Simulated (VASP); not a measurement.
# Au8Br7 (a cell with a defect) in VASP: notebook

Runs on Au8Br7 (a cell with a defect). Level: PBE. Tasks: single point.

Everything below comes from runs of VASP 6.6.1. Logs are shortened: lines on timing, memory, paths and dates and some standing lists are left out, and cuts for length are marked.

## (1) The crystal as given

The cell holds a defect, 15 atoms: a = 6.676 Å, b = 6.676 Å, c = 13.352 Å, α = 118.07°, β = 118.07°, γ = 93.38°.

## (2) Single point, PBE

Contents of INCAR:

```
SYSTEM = Au8Br7
ALGO = Fast ; EDIFF = 1E-6
ENCUT = 520 ; GGA = PE
ISIF = 2 ; ISMEAR = -1
LASPH = .TRUE. ; LCHARG = .FALSE.
LREAL = Auto ; LWAVE = .FALSE.
NBANDS = 82 ; NELM = 100
PREC = Accurate ; SIGMA = 0.1
```

Contents of KPOINTS:

```
k-points
0
G
  3 3 2
  0 0 0
```

Contents of POSCAR:

```
Au8Br7
1.0
   -3.4350960000      3.4350960000      4.5794680000
    3.4350960000     -3.4350960000      4.5794680000
    6.8701920000      6.8701920000     -9.1589360000
Au Br
8 7
Direct
   -0.0016643716     -0.0159438852     -0.0029430764
    0.0639725890      0.6290597074      0.0730622230
    0.5266515793     -0.0047519099      0.2670442107
    0.0746182381      0.0508190488      0.2383523634
   -0.0048825410      0.0164028904      0.4092893619
   -0.0201003518      0.5034832686      0.4919700934
    0.4406632721     -0.0496946393      0.7325685367
   -0.0308664278     -0.0470096447      0.7648852463
    0.4445368804      0.1774332827      0.1319758604
    0.1086668359      0.5010253027      0.3472435705
    0.6347805365      0.8319804109      0.4099830834
    0.4158487422      0.1695067186      0.6273222786
    0.1613814713      0.3915299154      0.8984831865
    0.5567231755      0.7955715221      0.8773022646
    0.8123487481      0.5101994050      0.6222635408
```

Potentials or basis: VASP PAW PBE potentials, release 64 (Au, Br).

Launch:

```
$ cat potpaw_PBE.64/Au/POTCAR potpaw_PBE.64/Br/POTCAR > POTCAR
$ mpirun -np 1 vasp_std > vasp.out
```

OUTCAR:

```text
SYSTEM = Au8Br7
   EDIFF = 1E-6
   ENCUT = 520
   GGA = PE
   ISIF = 2
   ISMEAR = -1
   LASPH = .TRUE.
   LREAL = Auto
   NELM = 100
   PREC = Accurate

 ion  position               nearest neighbor table
   1  0.998  0.984  0.997-  14 2.46   9 2.47   4 2.81   8 2.92   2 2.97
   2  0.064  0.629  0.073-  13 2.54   4 2.60   3 2.80   1 2.97
   3  0.527  0.995  0.267-  11 2.47   9 2.50   5 2.74   2 2.80   4 2.93   6 3.22
   4  0.075  0.051  0.238-  10 2.59   2 2.60   5 2.68   1 2.81   3 2.93
   5  0.995  0.016  0.409-  12 2.56  11 2.64   4 2.68   3 2.74   6 2.93
   6  0.980  0.503  0.492-  10 2.45  15 2.46   5 2.93   7 3.05   3 3.22   8 3.50
   7  0.441  0.950  0.733-  12 2.43  14 2.44   6 3.05   8 3.34   8 3.37
   8  0.969  0.953  0.765-  13 2.43  15 2.43   1 2.92   7 3.34   7 3.37   6 3.50
   9  0.445  0.177  0.132-   1 2.47   3 2.50
  10  0.109  0.501  0.347-   6 2.45   4 2.59
  11  0.635  0.832  0.410-   3 2.47   5 2.64
  12  0.416  0.170  0.627-   7 2.43   5 2.56
  13  0.161  0.392  0.898-   8 2.43   2 2.54
  14  0.557  0.796  0.877-   7 2.44   1 2.46
  15  0.812  0.510  0.622-   8 2.43   6 2.46

  LATTYP: Found a base centered orthorhombic cell.
 ALAT       =     9.1589360000
 B/A-ratio  =     1.0608130358
 C/A-ratio  =     1.0608130358

  Lattice vectors:

 A1 = (  -3.4350960000,   3.4350960000,   4.5794680000)
 A2 = (   3.4350960000,  -3.4350960000,   4.5794680000)
 A3 = (   6.8701920000,   6.8701920000,   0.0000000000)

Analysis of symmetry for initial positions (statically):
=====================================================================
 Subroutine PRICEL returns:
 Original cell was already a primitive cell.

 Routine SETGRP: Setting up the symmetry group for a
 base centered orthorhombic supercell.

 Subroutine GETGRP returns: Found  1 space group operations
 (whereof  1 operations were pure point group operations)
 out of a pool of  8 trial point group operations.

The static configuration has the point symmetry C_1 .

Analysis of symmetry for dynamics (positions and initial velocities):
=====================================================================
 Subroutine PRICEL returns:
 Original cell was already a primitive cell.

 Routine SETGRP: Setting up the symmetry group for a
 base centered orthorhombic supercell.

 Subroutine GETGRP returns: Found  1 space group operations
 (whereof  1 operations were pure point group operations)
 out of a pool of  8 trial point group operations.

The dynamic configuration has the point symmetry C_1 .

 Subroutine INISYM returns: Found  1 space group operations
 (whereof  1 operations are pure point group operations),
 and found     1 'primitive' translations

----------------------------------------------------------------------------------------

                                     Primitive cell

  volume of cell :     432.2975

  direct lattice vectors                    reciprocal lattice vectors
    -3.435096000  3.435096000  4.579468000     0.000000000  0.145556340  0.109182988
     3.435096000 -3.435096000  4.579468000     0.145556340  0.000000000  0.109182988
     6.870192000  6.870192000 -9.158936000     0.072778170  0.072778170  0.000000000

  length of vectors
     6.676173771  6.676173771 13.352347542     0.181954865  0.181954865  0.102923875

  position of ions in fractional coordinates (direct lattice)
     0.998335628  0.984056115  0.997056924
     0.063972589  0.629059707  0.073062223
     0.526651579  0.995248090  0.267044211
     0.074618238  0.050819049  0.238352363
     0.995117459  0.016402890  0.409289362
     0.979899648  0.503483269  0.491970093
     0.440663272  0.950305361  0.732568537
     0.969133572  0.952990355  0.764885246
     0.444536880  0.177433283  0.131975860
     0.108666836  0.501025303  0.347243570
     0.634780537  0.831980411  0.409983083
     0.415848742  0.169506719  0.627322279
     0.161381471  0.391529915  0.898483187
     0.556723175  0.795571522  0.877302265
     0.812348748  0.510199405  0.622263541
[... 55 lines left out ...]
|     Results are often still useful ...                                      |
|                                                                             |
 -----------------------------------------------------------------------------

 WARNING: IBZKPT: internal override: KBLOWUP is changed to .FALSE.
      ... skipping the blow-up phase ...

 Subroutine IBZKPT returns following result:
 ===========================================

 Found     10 irreducible k-points:

 Following reciprocal coordinates:
            Coordinates               Weight
  0.000000  0.000000  0.000000      1.000000
  0.333333  0.000000 -0.000000      2.000000
  0.000000  0.333333 -0.000000      2.000000
  0.333333  0.333333  0.000000      2.000000
 -0.333333  0.333333  0.000000      2.000000
  0.000000  0.000000  0.500000      1.000000
  0.333333  0.000000  0.500000      2.000000
  0.000000  0.333333  0.500000      2.000000
  0.333333  0.333333  0.500000      2.000000
 -0.333333  0.333333  0.500000      2.000000
   k-points           NKPTS =     10   k-points in BZ     NKDIM =     10   number of bands    NBANDS=     82
   number of dos      NEDOS =    301   number of ions     NIONS =     15
   total plane-waves  NPLWV = 250000
   dimension x,y,z NGX =    50 NGY =   50 NGZ =  100
   dimension x,y,z NGXF=   100 NGYF=  100 NGZF=  200
   ions per type =               8   7
   NGX,Y,Z   is equivalent  to a cutoff of  12.45, 12.45, 12.45 a.u.
   NGXF,Y,Z  is equivalent  to a cutoff of  24.90, 24.90, 24.90 a.u.
 SYSTEM =  Au8Br7
   PREC   = accura    normal or accurate (medium, high low for compatibility)
   ISTART =      0    job   : 0-new  1-cont  2-samecut
   ICHARG =      2    charge: 1-file 2-atom 10-const
   ISPIN  =      1    spin polarized calculation?
   LNONCOLLINEAR =      F non collinear calculations
   LSORBIT =      F    spin-orbit coupling
   LASPH  =      T    aspherical Exc in radial PAW
   ENCUT  =  520.0 eV  38.22 Ry    6.18 a.u.  12.41 12.41 24.83*2*pi/ulx,y,z
   NELM   =    100;   NELMIN=  2; NELMDL= -5     # of ELM steps
   EDIFF  = 0.1E-05   stopping-criterion for ELM
   LREAL  =      T    real-space projection
   EDIFFG = 0.1E-04   stopping-criterion for IOM
   NSW    =      0    number of steps for IOM
   IBRION =     -1    ionic relax: 0-MD 1-quasi-New 2-CG
   NFREE  =      0    steps in history (QN), initial steepest desc. (CG)
   ISIF   =      2    stress and relaxation
   ISYM   =      2    0-nonsym 1-usesym 2-fastsym
   POTIM  = 0.5000    time-step for ionic-motion
   TEBEG  =    0.0;   TEEND  =   0.0 temperature during run
   PSTRESS=    0.0 pullay stress
   NELECT =     137.0000    total number of electrons
   NUPDOWN=      -1.0000    fix difference up-down
   EMIN   =  10.00;   EMAX   =-10.00  energy-range for DOS
   EFERMI =   0.00;   METHOD = LEGACY
   ISMEAR =    -1;   SIGMA  =   0.10  broadening in eV -4-tet -1-fermi 0-gaus
   EFERMI_NEDOS =   21; number of points for ismear=-14 and -15
   IALGO  =     68    algorithm
   IMIX   =      4    mixing-type and parameters
     AMIX     =   0.40;   BMIX     =  1.00
     AMIX_MAG =   1.60;   BMIX_MAG =  1.00
  volume/ion in A,a.u.               =      28.82       194.49
  Fermi-wavevector in a.u.,A,eV,Ry     =   1.116145  2.109209 16.949873  1.245780
  Thomas-Fermi vector in A             =   2.252757
   LORBIT       =      0    0 simple, 1 ext, 2 COOP (PROOUT), +10 PAW based schemes
   GGA     = PE    functional components
   LHFCALC =     F    Hartree Fock is set to
   AEXX    =    0.0000 exact exchange contribution
   IVDW    =     0    specifies the selected vdW correction
   LEPSILON=     F    determine dielectric tensor
   LRPA    =     F    only Hartree local field effects (RPA)
 non-spin polarized calculation
 RMM-DIIS sequential band-by-band and
  energy-cutoff  :      520.00
  volume of cell :      432.30
 maximum number of plane-waves:     11667
 NGX is ok and might be reduce to    50
   NGX = 25   NGY = 25   NGZ = 49

 number of electron     137.0000001 magnetization

 Free energy of the ion-electron system (eV)
  ---------------------------------------------------
  ext. energy  EPLUGINS =         0.00000000
  ---------------------------------------------------
  free energy    TOTEN  =       -37.41221900 eV

  energy without entropy =      -37.30273540  energy(sigma->0) =      -37.35747720

 E-fermi :   2.4145     XC(G=0):  -8.9190

 val. band max:        2.3846923024   @ k =   0.3333   0.3333   0.5000
 cond. band min:       2.5188279488   @ k =   0.0000   0.0000   0.0000
 fundamental gap:      0.1341356464
 Fermi energy:         2.4144943386

 k-point     1 :       0.0000    0.0000    0.0000
  band No.  band energies     occupation
      1     -13.2659      2.00000
      2     -13.0658      2.00000
      3     -12.9418      2.00000
      4     -12.7102      2.00000
      5     -12.6143      2.00000
      6     -12.5320      2.00000
[... 819 lines left out ...]
     79       7.4228      0.00000
     80       7.5774      0.00000
 [bands above 80 left out]

------------------------ aborting loop because EDIFF is reached ----------------------------------------

  FORCE on cell =-STRESS in cart. coord.  units (eV):
  Direction    XX          YY          ZZ          XY          YZ          ZX
  --------------------------------------------------------------------------------------
  -------------------------------------------------------------------------------------
  Total        5.1045828      3.3576845      4.7025833      0.1910294     -0.2413428      1.0351417
  in kB       18.9185594     12.4442202     17.4286723      0.7079915     -0.8944624      3.8364331
  external PRESSURE =      16.2638173 kB  Pullay stress =       0.0000000 kB

 VOLUME and BASIS-vectors are now :
 -----------------------------------------------------------------------------
  energy-cutoff  :      520.00
  volume of cell :      432.30
      direct lattice vectors                 reciprocal lattice vectors
    -3.435096000  3.435096000  4.579468000     0.000000000  0.145556340  0.109182988
     3.435096000 -3.435096000  4.579468000     0.145556340  0.000000000  0.109182988
     6.870192000  6.870192000 -9.158936000     0.072778170  0.072778170  0.000000000

 POSITION                                       TOTAL-FORCE (eV/Angst)
 -----------------------------------------------------------------------------------
      6.80092      6.89902     -0.05368        -0.000501      0.003660     -0.003337
      2.44308     -1.43918      2.50455         0.002849      0.000188      0.005078
      3.44432      0.22497      4.52365        -0.002301      0.003031      0.007987
      1.55577      1.71928     -1.60862        -0.003137     -0.000557      0.007396
     -0.55008      6.17387      0.88357         0.006428     -0.005999     -0.008529
      1.74339      5.01646      2.28718        -0.007625      0.001306      0.001838
      6.78356      3.28222     -0.33965        -0.001218     -0.001488      0.001162
      5.19946      5.31036      1.79677        -0.000294     -0.001178      0.001040
     -0.01083      1.82423      1.63953        -0.000261      0.002721     -0.007686
      3.73342      1.03784     -0.38832         0.000924      0.002706     -0.007366
      3.49406      2.13926      2.96198         0.001020     -0.001262     -0.002090
      3.46362      5.15603     -3.06499         0.004734     -0.000482     -0.001843
      6.96333      5.38217     -5.69711        -0.001122      0.004711     -0.004751
      6.84770      5.20677     -1.84236        -0.001319      0.002055      0.005377
      3.23716      5.31298      0.35730         0.001825     -0.009412      0.005726
 -----------------------------------------------------------------------------------
    total drift:                               -0.001896     -0.004618     -0.003568

  FREE ENERGIE OF THE ION-ELECTRON SYSTEM (eV)
  ---------------------------------------------------
  free  energy   TOTEN  =       -37.4122190039 eV

  energy  without entropy=      -37.3027354010  energy(sigma->0) =      -37.35747720
```

Wall time 6.2 min (1 thread of Intel Xeon 6975P-C (Granite Rapids), shared host); peak memory 0.63 GiB.

What came out:

```
Free energy            : -37.4122 eV
Pressure               : 1.6 GPa
Largest force          : 0.012 eV/Å
Band gap on the k mesh : none (metal or under the smearing width)
```

Forces on the atoms (eV/Å):
```
Au  -0.001  0.004 -0.003
Au   0.003  0.000  0.005
Au  -0.002  0.003  0.008
Au  -0.003 -0.001  0.007
Au   0.006 -0.006 -0.009
Au  -0.008  0.001  0.002
Au  -0.001 -0.001  0.001
Au   0.000 -0.001  0.001
Br   0.000  0.003 -0.008
Br   0.001  0.003 -0.007
Br   0.001 -0.001 -0.002
Br   0.005  0.000 -0.002
Br  -0.001  0.005 -0.005
Br  -0.001  0.002  0.005
Br   0.002 -0.009  0.006
```

Caveat: the k mesh is coarse (spacing up to 0.38 Å⁻¹), so the values aren't converged; an odd number of electrons without spin polarisation forces a metal; a magnetic or distorted state may lie lower. The run has no spin-orbit coupling, so splittings on Au are missing.

## (3) Single point, PBE

Contents of INCAR:

```
PREC     = Accurate       # precision mode
ENCUT    = 520            # plane-wave cutoff, eV
EDIFF    = 1E-7           # SCF threshold, eV
ISMEAR   = -1             # smearing method
SIGMA    = 0.1            # smearing width, eV
LREAL    = Auto         
LASPH    = True           # aspherical terms in the spheres
NELM     = 100            # most SCF steps
ALGO     = Fast           # electronic algorithm
ISIF     = 2              # what is computed and relaxed
LWAVE    = False          # write WAVECAR
LCHARG   = True           # write CHGCAR
GGA      = PE             # functional
LELF     = True           # ELF
LVHAR    = True         
NBANDS   = 82             # bands
```

Contents of KPOINTS:

```
regular mesh
0
Gamma
  3 3 2
```

Contents of POSCAR:

```
Au8Br7
1.0
   -3.4350960000      3.4350960000      4.5794680000
    3.4350960000     -3.4350960000      4.5794680000
    6.8701920000      6.8701920000     -9.1589360000
Au Br
8 7
Direct
   -0.0974622394      0.0604198111     -0.0520593893
   -0.0924343833      0.4935511321     -0.0232184923
    0.4430148102     -0.0487116219      0.2349748741
    0.0191357766     -0.0422786643      0.2465506786
   -0.0188693038     -0.0330706536      0.4533126585
    0.0773641774      0.5785881607      0.5388318842
    0.4906876800      0.0449844158      0.7604383546
    0.0850096907      0.0057065213      0.7866235762
    0.3716296793      0.1425274941      0.1118767860
    0.1776850338      0.4363484016      0.3703520222
    0.5628463082      0.7677659087      0.3635852535
    0.4145924801      0.1872404643      0.5969368833
    0.2442422261      0.4481167320      0.9264951402
    0.6909060025      0.7918369517      0.9854210042
    0.8771777317      0.5650475903      0.6509765666
```

Potentials or basis: VASP PAW PBE potentials, release 64 (Au, Br).

Launch:

```
$ cat potpaw_PBE.64/Au/POTCAR potpaw_PBE.64/Br/POTCAR > POTCAR
$ mpirun -np 1 vasp_std > vasp.out
```

Run time: 6.6 min. Hardware: 1 thread of Intel Xeon 6975P-C (Granite Rapids), shared host; peak memory 0.65 GiB.

It converged, with:

```
Free energy            : -36.6664 eV
Pressure               : 1.5 GPa
Largest force          : 0.074 eV/Å
Band gap on the k mesh : none (metal or under the smearing width)
```

Forces on the atoms (eV/Å):
```
Au   0.003 -0.006  0.009
Au   0.011 -0.001 -0.023
Au  -0.002 -0.012 -0.004
Au   0.005  0.042 -0.061
Au  -0.016  0.036 -0.015
Au  -0.002 -0.008  0.018
Au   0.020  0.018 -0.022
Au   0.002  0.001  0.000
Br   0.003 -0.020 -0.013
Br   0.003 -0.016  0.022
Br  -0.006  0.008  0.031
Br  -0.005 -0.028  0.029
Br  -0.017  0.004 -0.004
Br  -0.011 -0.023  0.014
Br   0.010  0.005  0.016
```

Stress tensor (GPa, compression positive):
```
 1.27 -0.22  0.23
-0.22  1.29 -0.39
 0.23 -0.39  1.96
```

Levels at points of the mesh, in eV from the Fermi level:
```tsv
k point	band 67	band 68	band 69	band 70	band 71	band 72
(0.00, 0.00, 0.00)	-0.87	-0.62	-0.44	1.10	1.26	1.88
(0.00, 0.00, 0.50)	-0.88	-0.59	-0.32	0.92	1.37	2.17
```

Caveat: the k mesh is coarse (spacing up to 0.38 Å⁻¹), so the values aren't converged; an odd number of electrons without spin polarisation forces a metal; a magnetic or distorted state may lie lower.
